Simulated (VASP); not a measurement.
InAg:

```xyz
2
Lattice="3.4648 0.0000 0.0000 0.0000 3.4648 0.0000 0.0000 0.0000 3.4648" Properties=species:S:1:pos:R:3 pbc="T T T"
In    1.7324    1.7324    1.7324
Ag    0.0000    0.0000    0.0000
```

The cell comes from a database or a generator and needn't be the stable form of this composition.

* Program: VASP 6.6.1
* Task: single point
* Functional: PBEsol
* Potentials or basis: VASP PAW PBE potentials, release 64 (In_d, Ag)
* Cutoff: 520 eV
* k mesh: 8 × 8 × 8
* Occupations: fermi-dirac, width 0.05 eV
* Spin: no spin polarisation

On this cell: pressure -2.6 GPa; largest force zero by symmetry; band gap on the k mesh none (metal or under the smearing width).

The same run follows on a disturbed copy (atoms moved at random, drawn with an rms of 0.05 Å):

```xyz
2
Lattice="3.4648 0.0000 0.0000 0.0000 3.4648 0.0000 0.0000 0.0000 3.4648" Properties=species:S:1:pos:R:3 pbc="T T T"
In    1.7222    1.6857    1.7361
Ag    0.0077    0.0181   -0.0420
```

Task: What does the disturbed cell give?

Result: The energy (extrapolated to zero smearing) moves by +3.1 meV/atom; pressure -2.5 GPa; largest force 0.153 eV/Å; band gap on the k mesh none (metal or under the smearing width).

Forces on the atoms (eV/Å):
```
In   0.034  0.122 -0.087
Ag  -0.034 -0.122  0.087
```

Stress tensor (GPa, compression positive):
```
-2.43  0.05 -0.03
 0.05 -2.50 -0.12
-0.03 -0.12 -2.46
```

Caveats: the PAW data sets were made with another functional, which shifts forces and pressure a little.

Cost: of two timed runs behind this (PBEsol single point; inputs of 2 atoms), the shorter took 19 s of wall time and the longer 98 s, on one MPI rank of Intel Xeon Platinum 8488C (Sapphire Rapids). Launch command: `mpirun -np 1 vasp_std > vasp.out`. The hosts were shared, so the times are rough.
